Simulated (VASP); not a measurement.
BaMg$_{2}$P$_{2}$ (database structure): a PBE single-point calculation in VASP

INCAR

```
PREC = Accurate
ENCUT = 520
NBANDS = 20
LASPH = .TRUE.
GGA = PE
ISIF = 2
IBRION = -1
ISMEAR = -1
LCHARG = .FALSE.
LREAL = .FALSE.
LWAVE = .FALSE.
NSW = 0
EDIFF = 1E-7
NELM = 120
SIGMA = 0.02
```

KPOINTS

```
KPOINTS created by Atomic Simulation Environment
0
Gamma
12 12 4
0 0 0
```

KPOINTS_OPT

```
special points
8
Reciprocal
0.0000000000 0.0000000000 0.0000000000 1
0.5000000000 0.0000000000 0.0000000000 1
0.3333333333 0.3333333333 0.0000000000 1
0.0000000000 0.0000000000 0.5000000000 1
0.5000000000 0.0000000000 0.5000000000 1
0.3333333333 0.3333333333 0.5000000000 1
0.5000000000 0.0000000000 0.4500000000 1
0.0000000000 0.5000000000 0.0000000000 1
```

POSCAR

```
Ba Mg P
 1.0000000000000000
     4.3677966587598522    0.0000000000000000   -0.0000000000000000
    -2.1838983293799261    3.7826228650508233    0.0000000000000000
     0.0000000000000000    0.0000000000000000    7.6062984009429577
 Ba  Mg  P
   1   2   2
Cartesian
  0.0000000000000000  0.0000000000000000  0.0000000000000000
  2.1838983293799261  1.2608742883502744  2.8722042110650468
  0.0000000000000000  2.5217485767005487  4.7340941898779114
  2.1838983293799261  1.2608742883502744  5.4960179375212377
  0.0000000000000000  2.5217485767005487  2.1102804634217209
```

VASP ran with the recommended PBE PAW datasets (24 valence electrons in the cell).

Command

```
mpirun -np 1 vasp_std
```

From OUTCAR

```
k-points           NKPTS =     69   k-points in BZ     NKDIM =     69   number of bands    NBANDS=     20

   NELECT =      24.0000    total number of electrons

   dimension x,y,z NGX =    32 NGY =   32 NGZ =   60
   dimension x,y,z NGXF=    64 NGYF=   64 NGZF=  120

  energy-cutoff  :      520.00
  volume of cell :      125.67
      direct lattice vectors                 reciprocal lattice vectors
     4.367796659  0.000000000  0.000000000     0.228948387  0.132183413  0.000000000
    -2.183898329  3.782622865  0.000000000     0.000000000  0.264366826  0.000000000
     0.000000000  0.000000000  7.606298401     0.000000000  0.000000000  0.131469993

 k-points in reciprocal lattice and weights: KPOINTS created by Atomic Simulation Env
   0.00000000  0.00000000  0.00000000       0.002
   0.08333333 -0.00000000  0.00000000       0.010
   0.16666667 -0.00000000  0.00000000       0.010
   0.25000000 -0.00000000  0.00000000       0.010
   0.33333333 -0.00000000  0.00000000       0.010
   0.41666667 -0.00000000  0.00000000       0.010
   0.50000000 -0.00000000  0.00000000       0.005
   0.08333333  0.08333333  0.00000000       0.010
   ...

 E-fermi :   3.1838

 k-point     1 :       0.0000    0.0000    0.0000
  band No.  band energies     occupation
      1     -24.3165      2.00000
      2      -9.8191      2.00000
      3      -9.3852      2.00000
      4      -9.3852      2.00000
      5      -6.8305      2.00000
      6      -5.5850      2.00000
      7      -0.5170      2.00000
      8       1.9201      2.00000
      9       1.9201      2.00000
     10       2.6937      2.00000
     11       2.7496      2.00000
     12       2.7496      2.00000
     13       4.6155      0.00000
     14       5.4411      0.00000
     15       5.4488      0.00000
     16       6.2025      0.00000
     17       6.2025      0.00000
     18       6.5438      0.00000
     19       6.5438      0.00000
     20       7.8712      0.00000

 k-point     2 :       0.0833   -0.0000    0.0000
  band No.  band energies     occupation
      1     -24.3137      2.00000
      2      -9.8031      2.00000
      3      -9.4332      2.00000
      4      -9.3935      2.00000
      5      -6.7727      2.00000
      6      -5.5936      2.00000
      7      -0.4420      2.00000
      8       1.7239      2.00000
      9       1.9005      2.00000
     10       2.3487      2.00000
     11       2.6095      2.00000
     12       2.6672      2.00000
     13       4.7735      0.00000
     14       5.4598      0.00000
     15       5.7467      0.00000
     16       6.2851      0.00000
     17       6.2873      0.00000
     18       6.6461      0.00000
     19       6.7928      0.00000
     20       7.7163      0.00000

 k-point     3 :       0.1667   -0.0000    0.0000
  band No.  band energies     occupation
      1     -24.3062      2.00000
      2      -9.7592      2.00000
      3      -9.5569      2.00000
      4      -9.4159      2.00000
      5      -6.6154      2.00000
      6      -5.6180      2.00000
      7      -0.2434      2.00000
      8       1.2294      2.00000
      9       1.6672      2.00000
     10       1.8454      2.00000
     11       2.3873      2.00000
     12       2.4666      2.00000
     13       4.9156      0.00000
     14       5.3277      0.00000
     15       6.3870      0.00000
     16       6.4920      0.00000
     17       6.7413      0.00000
     18       6.9971      0.00000
     19       7.2828      0.00000
     20       7.8115      0.00000

 k-point     4 :       0.2500   -0.0000    0.0000
  band No.  band energies     occupation
      1     -24.2959      2.00000
      2      -9.7279      2.00000
      3      -9.6821      2.00000
      4      -9.4462      2.00000
      5      -6.3962      2.00000
      6      -5.6546      2.00000
      7      -0.0219      2.00000
      8       0.5547      2.00000
      9       1.2261      2.00000
     10       1.7683      2.00000
     11       2.1112      2.00000
     12       2.2334      2.00000
     13       4.5649      0.00000
     14       5.6576      0.00000
     15       6.8554      0.00000
     16       6.9059      0.00000
     17       7.0719      0.00000
     18       7.4996      0.00000
     19       7.6969      0.00000
     20       8.4575      0.00000

 k-point     5 :       0.3333   -0.0000    0.0000
  band No.  band energies     occupation
      1     -24.2855      2.00000
      2      -9.8628      2.00000
      3      -9.6269      2.00000
      4      -9.4761      2.00000
      5      -6.1623      2.00000
      6      -5.6974      2.00000
      7      -0.1965      2.00000
      8       0.1976      2.00000
      9       1.1182      2.00000
     10       1.6920      2.00000
     11       1.8510      2.00000
     12       2.0306      2.00000
     13       4.1895      0.00000
     14       6.1168      0.00000
     15       7.0149      0.00000
     16       7.1572      0.00000
     17       7.3838      0.00000
     18       7.7929      0.00000
     19       7.9871      0.00000
     20       8.9196      0.00000

 k-point     6 :       0.4167   -0.0000    0.0000
  band No.  band energies     occupation
      1     -24.2779      2.00000
      2      -9.9623      2.00000
      3      -9.5780      2.00000
      4      -9.4977      2.00000
      5      -5.9679      2.00000
      6      -5.7415      2.00000
      7      -0.6176      2.00000
      8       0.1334      2.00000
      9       1.2517      2.00000
     10       1.6385      2.00000
     11       1.6566      2.00000
     12       1.8947      2.00000
     13       3.9482      0.00000
     14       6.3730      0.00000
     15       6.7105      0.00000
     16       7.3131      0.00000
     17       7.9999      0.00000
     18       8.2718      0.00000
     19       8.3280      0.00000
     20       8.6689      0.00000

 k-point     7 :       0.5000   -0.0000    0.0000
  band No.  band energies     occupation
      1     -24.2751      2.00000
      2      -9.9977      2.00000
      3      -9.5596      2.00000
      4      -9.5056      2.00000
      5      -5.8769      2.00000
      6      -5.7741      2.00000
      7      -0.7761      2.00000
      8       0.0983      2.00000
      9       1.3506      2.00000
     10       1.5714      2.00000
     11       1.6199      2.00000
     12       1.8466      2.00000
     13       3.8664      0.00000
     14       6.3416      0.00000
     15       6.6587      0.00000
     16       7.4152      0.00000
     17       8.4145      0.00000
     18       8.4448      0.00000
     19       8.4495      0.00000
     20       8.8728      0.00000

 k-point     8 :       0.0833    0.0833    0.0000
  band No.  band energies     occupation
      1     -24.3086      2.00000
      2      -9.7730      2.00000
      3      -9.5168      2.00000
      4      -9.4111      2.00000
      5      -6.6653      2.00000
      6      -5.6100      2.00000
      7      -0.3048      2.00000
      8       1.4176      2.00000
      9       1.7927      2.00000
     10       1.8967      2.00000
     11       2.2988      2.00000
     12       2.6601      2.00000
     13       4.9401      0.00000
     14       5.4416      0.00000
     15       5.9465      0.00000
     16       6.4721      0.00000
     17       6.5655      0.00000
     18       7.0314      0.00000
     19       7.2418      0.00000
     20       7.6330      0.00000

 k-point     9 :       0.1667    0.0833    0.0000
  band No.  band energies     occupation
      1     -24.2997      2.00000
      2      -9.7212      2.00000
      3      -9.6490      2.00000
      4      -9.4432      2.00000
      5      -6.4772      2.00000
      6      -5.6400      2.00000
      7      -0.0904      2.00000
      8       0.8983      2.00000
      9       1.2685      2.00000
     10       1.7437      2.00000
     11       2.0117      2.00000
     12       2.5072      2.00000
     13       4.9460      0.00000
     14       5.3948      0.00000
     15       6.3256      0.00000
     16       6.7400      0.00000
     17       7.1646      0.00000
     18       7.5377      0.00000
     19       7.6624      0.00000
     20       8.1692      0.00000

 k-point    10 :       0.2500    0.0833    0.0000
  band No.  band energies     occupation
      1     -24.2893      2.00000
      2      -9.7961      2.00000
      3      -9.6533      2.00000
      4      -9.4802      2.00000
      5      -6.2502      2.00000
      6      -5.6781      2.00000
      7      -0.0109      2.00000
      8       0.3188      2.00000
      9       1.0382      2.00000
     10       1.6068      2.00000
     11       1.8041      2.00000
     12       2.2650      2.00000
     13       4.5976      0.00000
     14       5.7797      0.00000
     15       6.7803      0.00000
     16       7.0508      0.00000
     17       7.4375      0.00000
     18       7.7326      0.00000
     19       8.2155      0.00000
     20       8.5926      0.00000

 ...

  Total        0.4747019      0.4747019      0.4079546      0.0000000      0.0000000     -0.0000000
  in kB        6.0520531      6.0520531      5.2010815      0.0000000      0.0000000     -0.0000000
  external PRESSURE =       5.7683959 kB  Pullay stress =       0.0000000 kB

 POSITION                                       TOTAL-FORCE (eV/Angst)
 -----------------------------------------------------------------------------------
      0.00000      0.00000      0.00000        -0.000000      0.000000      0.000000
      2.18390      1.26087      2.87220        -0.000000     -0.000000     -0.022807
      0.00000      2.52175      4.73409         0.000000      0.000000      0.022807
      2.18390      1.26087      5.49602         0.000000      0.000000      0.045008
      0.00000      2.52175      2.11028        -0.000000      0.000000     -0.045008
 -----------------------------------------------------------------------------------
    total drift:                                0.000000      0.000000     -0.000000

  FREE ENERGIE OF THE ION-ELECTRON SYSTEM (eV)
  ---------------------------------------------------
  free  energy   TOTEN  =       -20.4141049956 eV

  energy  without entropy=      -20.4141049956  energy(sigma->0) =      -20.41410500
```

The gap between bands v and c is 1.12 eV. The least direct gap is 1.73 eV. The pressure is 0.6 GPa and the largest force is 0.05 eV/Å.

Band v is the last that the valence electrons fill when counted band by band, and c is the next.

The run took about 2.4 min on one core of a shared host (Intel Xeon Platinum 8488C) and held 0.43 GiB at most.
